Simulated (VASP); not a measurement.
Input of a VASP 6.6.1 run:

File POSCAR:

```
Rb2Pd
1.0
    0.0000000000      4.2469145400      4.2469145400
    4.2469145400      0.0000000000      4.2469145400
    4.2469145400      4.2469145400      0.0000000000
Rb Pd
2 1
Direct
    0.2500000000      0.2500000000      0.2500000000
    0.7500000000      0.7500000000      0.7500000000
    0.0000000000      0.0000000000      0.0000000000
```

INCAR.step1

```
SYSTEM = Rb2Pd
  ALGO = Normal
  EDIFF = 1E-4
  ENCUT = 520
  GGA = PE
  ISMEAR = 0
  LASPH = .True.
  LCHARG = .False.
  LREAL = .False.
  LWAVE = .True.
  NBANDS = 21
  NELM = 80
  PREC = Accurate
  SIGMA = 0.05
```

The input INCAR.step2:

```
SYSTEM = Rb2Pd
  ALGO = Normal
  EDIFF = 1E-7
  ENCUT = 520
  ISIF = 2
  ISMEAR = 0
  ISTART = 1
  LASPH = .True.
  LCHARG = .False.
  LMIXTAU = .True.
  LREAL = .False.
  LWAVE = .False.
  METAGGA = R2SCAN
  NBANDS = 21
  NELM = 80
  PREC = Accurate
  SIGMA = 0.05
```

KPOINTS

```
k-points
0
Gamma
  6 6 6
  0 0 0
```

Potentials or basis: VASP PAW PBE potentials, release 64 (Rb_sv, Pd).

Launch:

```sh
$ cat potpaw_PBE.64/Rb_sv/POTCAR potpaw_PBE.64/Pd/POTCAR > POTCAR
$ cp INCAR.step1 INCAR
$ mpirun -np 1 vasp_std > vasp.out
$ cp INCAR.step2 INCAR
$ mpirun -np 1 vasp_std > vasp.out
```

Problem. What does it give for the pressure?

Solution. -1.1 GPa.

Problem. Estimate the band gap on the k mesh.

Solution. 0.98 eV (least direct gap 1.14 eV).

Caveat: the cell differs from its parent crystal (strain +0.030 along x and y, +0.030 along z); the PAW data sets were made with another functional, which shifts forces and pressure a little. A k mesh can miss the band edges.

Run time: the r2SCAN single point behind this (3 atoms in its input) took 10 min (wall time) on one MPI rank of Intel Xeon 8259CL. The host was shared with other jobs, which can slow a run.
